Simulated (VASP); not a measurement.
# Co2Cu2C: magnetic orders

Is Co2Cu2C a ferromagnet or an antiferromagnet at this level? The cell is invented: it takes the structure of a Materials Project entry for Mn2Co2C (space group 123 there), with some of its atoms replaced by other elements, volume scaled by an estimate. It may not be a known or stable phase.

Program: VASP 6.6.1. Level of theory: LDA, DFT+U (Co d 3 eV, Cu d 2 eV), spin-polarised from a ferromagnetic start; plane waves and PAW (Cu, Co, C), in the first sound run; inputs show where later runs differ. Results are calculated unless marked as measured.

## Step 1: Set-up

The structure is tetragonal, space group P4/mmm (No. 123). The conventional cell has a = 3.721 Å, b = 3.721 Å, c = 3.786 Å, α = 90.00°, β = 90.00°, γ = 90.00°. Nearest to Cu lie 4 Cu at 2.63 Å and 8 Co at 2.65 Å. Nearest to Cu lie 2 C at 1.89 Å and 4 Cu at 2.63 Å and 8 Co at 2.65 Å. Nearest to Co lie 2 C at 1.86 Å and 4 Co at 2.63 Å and 8 Cu at 2.65 Å. Nearest to C lie 4 Co at 1.86 Å and 2 Cu at 1.89 Å. It derives from Mn2Co2C. it takes the structure of a Materials Project entry for Mn2Co2C (space group 123 there), with some of its atoms replaced by other elements, volume scaled by an estimate. Farther neighbours are not listed.

## Step 2: Relax in the ferromagnetic state

All later runs share one geometry, relaxed here from a start with parallel moments.

Input file INCAR:

```
SYSTEM = Co2Cu2C
PREC = Accurate
ENCUT = 480
EDIFF = 1E-05
NELM = 120
ISMEAR = 0
SIGMA = 0.05
LREAL = .FALSE.
ALGO = Normal
GGA = CA
NBANDS = 30
ISPIN = 2
MAGMOM = 0.6 0.6 2 2 0
LDAU = .TRUE.
LDAUTYPE = 2
LDAUL = 2 2 -1
LDAUU = 2 3 0
LDAUJ = 0 0 0
LDAUPRINT = 1
LASPH = .TRUE.
LMAXMIX = 4
LORBIT = 11
LWAVE = .FALSE.
LCHARG = .FALSE.
IBRION = 2
NSW = 40
ISIF = 3
EDIFFG = -0.02
POTIM = 0.4
```

Input file POSCAR:

```
Co2Cu2C
1.0
    3.7214100000      0.0000000000      0.0000000000
    0.0000000000      3.7214100000      0.0000000000
    0.0000000000      0.0000000000      3.7859330000
Cu Co C
2 2 1
Direct
    0.0000000000      0.0000000000      0.0000000000
    0.5000000000      0.5000000000      0.0000000000
    0.5000000000      0.0000000000      0.5000000000
    0.0000000000      0.5000000000      0.5000000000
    0.5000000000      0.5000000000      0.5000000000
```

Input file KPOINTS:

```
Automatic mesh
0
Gamma
6 6 6
0 0 0
```

Potentials, in the order of the species: Cu, Co and C (LDA family, release 64).

Launch:

```
> mpirun -np 1 vasp_std
```

Log:

```text
[banner, memory and clock lines left out]
running    1 mpi-ranks, on    1 nodes
 distrk:  each k-point on    1 cores,    1 groups
 distr:  one band on    1 cores,    1 groups

 POSCAR found type information on POSCAR CuCoC
 POSCAR found :  3 types and       5 ions
 LDA part: xc-table for (Slater(with rela. corr.)+CA(PZ))
 , standard interpolation
 POSCAR, INCAR and KPOINTS ok, starting setup
 FFT: planning ... GRIDC
 FFT: planning ... GRID_SOFT
 FFT: planning ... GRID
 WAVECAR not read
 entering main loop
       N       E                     dE             d eps       ncg     rms          rms(c)
DAV:   1     0.332351438584E+03    0.33235E+03   -0.18755E+04  4936   0.214E+03
DAV:   2     0.849605689399E+00   -0.33150E+03   -0.31635E+03  4842   0.382E+02
DAV:   3    -0.330267681452E+02   -0.33876E+02   -0.31562E+02  5812   0.156E+02
DAV:   4    -0.345909859113E+02   -0.15642E+01   -0.15423E+01  6642   0.343E+01
DAV:   5    -0.346262050370E+02   -0.35219E-01   -0.35202E-01  6364   0.501E+00    0.266E+01
DAV:   6    -0.304721689549E+02    0.41540E+01   -0.51040E+01  6572   0.152E+02    0.159E+01
DAV:   7    -0.282913302715E+02    0.21808E+01   -0.17272E+01  6028   0.812E+01    0.841E+00
DAV:   8    -0.280363958948E+02    0.25493E+00   -0.28867E+00  7048   0.526E+01    0.382E+00
DAV:   9    -0.280550156375E+02   -0.18620E-01   -0.71335E-01  8240   0.218E+01    0.209E+00
DAV:  10    -0.281095801634E+02   -0.54565E-01   -0.20756E-01  8464   0.106E+01    0.119E+00
DAV:  11    -0.281316409939E+02   -0.22061E-01   -0.48592E-02  7252   0.813E+00    0.677E-01
DAV:  12    -0.281502064004E+02   -0.18565E-01   -0.17024E-02  8148   0.239E+00    0.362E-01
DAV:  13    -0.281545428789E+02   -0.43365E-02   -0.65742E-03  7740   0.163E+00    0.132E-01
DAV:  14    -0.281549451488E+02   -0.40227E-03   -0.13741E-03  7568   0.667E-01    0.684E-02
DAV:  15    -0.281550193440E+02   -0.74195E-04   -0.20113E-04  7084   0.232E-01    0.388E-02
DAV:  16    -0.281550255594E+02   -0.62154E-05   -0.69453E-05  5612   0.149E-01
   1 F= -.28155026E+02 E0= -.28153144E+02  d E =-.281550E+02  mag=     2.4861
 curvature:   0.00 expect dE= 0.000E+00 dE for cont linesearch  0.000E+00
 trial: gam= 0.00000 g(F)=  0.000E+00 g(S)=  0.321E+00 ort = 0.000E+00 (trialstep = 0.100E+01)
 search vector abs. value=  0.321E+00
 bond charge predicted
       N       E                     dE             d eps       ncg     rms          rms(c)
DAV:   1    -0.324760560084E+02   -0.43210E+01   -0.63265E+01  5718   0.149E+02    0.183E+01
DAV:   2    -0.297690368749E+02    0.27070E+01   -0.32784E+01  5392   0.173E+02    0.863E+00
DAV:   3    -0.287407720964E+02    0.10283E+01   -0.10760E+01  6124   0.112E+02    0.678E+00
DAV:   4    -0.283645815565E+02    0.37619E+00   -0.25029E+00  7412   0.469E+01    0.237E+00
DAV:   5    -0.283185722848E+02    0.46009E-01   -0.32659E-01  7538   0.116E+01    0.130E+00
DAV:   6    -0.282994821476E+02    0.19090E-01   -0.31461E-02  7602   0.337E+00    0.543E-01
DAV:   7    -0.282998280668E+02   -0.34592E-03   -0.66328E-03  6992   0.171E+00    0.229E-01
DAV:   8    -0.283000811390E+02   -0.25307E-03   -0.13353E-03  6898   0.133E+00    0.107E-01
DAV:   9    -0.283001020037E+02   -0.20865E-04   -0.46262E-04  6496   0.871E-01    0.625E-02
DAV:  10    -0.283001043960E+02   -0.23923E-05   -0.14613E-04  7152   0.411E-01    0.266E-02
DAV:  11    -0.283001052688E+02   -0.87278E-06   -0.31066E-05  3660   0.128E-01
   2 F= -.28300105E+02 E0= -.28299191E+02  d E =-.145080E+00  mag=     1.9107
[...]
3 F= -.28304823E+02 E0= -.28303800E+02  d E =-.149798E+00  mag=     1.9286
[...]
4 F= -.28325779E+02 E0= -.28324663E+02  d E =-.209561E-01  mag=     1.9147
[...]
5 F= -.28326092E+02 E0= -.28324910E+02  d E =-.212687E-01  mag=     1.9143
[...]
6 F= -.28326217E+02 E0= -.28325054E+02  d E =-.213940E-01  mag=     1.9143
[...]
7 F= -.28326795E+02 E0= -.28325564E+02  d E =-.577904E-03  mag=     1.9283
 trial-energy change:   -0.000578  1 .order   -0.000934   -0.002910    0.001042
 step:   0.6108(harm=  0.7406)  dis= 0.00000  next Energy=   -28.327021 (dE=-0.804E-03)
 bond charge predicted
       N       E                     dE             d eps       ncg     rms          rms(c)
DAV:   1    -0.283336441344E+02   -0.68487E-02   -0.10204E-01  5188   0.628E+00    0.678E-01
DAV:   2    -0.283288924664E+02    0.47517E-02   -0.42336E-02  5704   0.541E+00    0.228E-01
DAV:   3    -0.283273175567E+02    0.15749E-02   -0.59137E-03  5700   0.224E+00    0.112E-01
DAV:   4    -0.283272123386E+02    0.10522E-03   -0.55885E-04  7272   0.538E-01    0.786E-02
DAV:   5    -0.283271662567E+02    0.46082E-04   -0.12497E-04  6202   0.420E-01    0.449E-02
DAV:   6    -0.283271368906E+02    0.29366E-04   -0.42802E-05  4376   0.301E-01    0.160E-02
DAV:   7    -0.283271336217E+02    0.32689E-05   -0.15440E-05  2648   0.166E-01
   8 F= -.28327134E+02 E0= -.28325928E+02  d E =-.916291E-03  mag=     1.9218
 curvature:  -0.28 expect dE=-0.302E-04 dE for cont linesearch -0.189E-04
 trial: gam=-0.12556 g(F)=  0.419E-64 g(S)=  0.106E-03 ort = 0.441E-03 (trialstep = 0.927E+00)
 search vector abs. value=  0.412E-04
 reached required accuracy - stopping structural energy minimisation
```

It took 7.7 min on 1 MPI rank of AMD EPYC 7R43, shared host; peak memory 0.18 GiB.

The logs omit lines about the potential files and the build; timing stands in the text.

(Continued in part 2 of 5.)

[Lines on the potential files, build, host, timing and source positions are cut from VASP's logs without a mark.]

[Logs are printed without paths, hosts, clocks, repeated set-up lines and the standing remarks that a program may print on its own settings, such as how far it seeks lower states.]

[Hosts, paths, dates, database ids (printed as entryN), source tags and the programs' standing remarks are cut or masked in the printed files.]

[Runs that stopped without an error message from VASP are left out.]

[In band tables of VASP the shares of atoms and orbitals are scaled to a sum of 1 inside the atoms' spheres.]
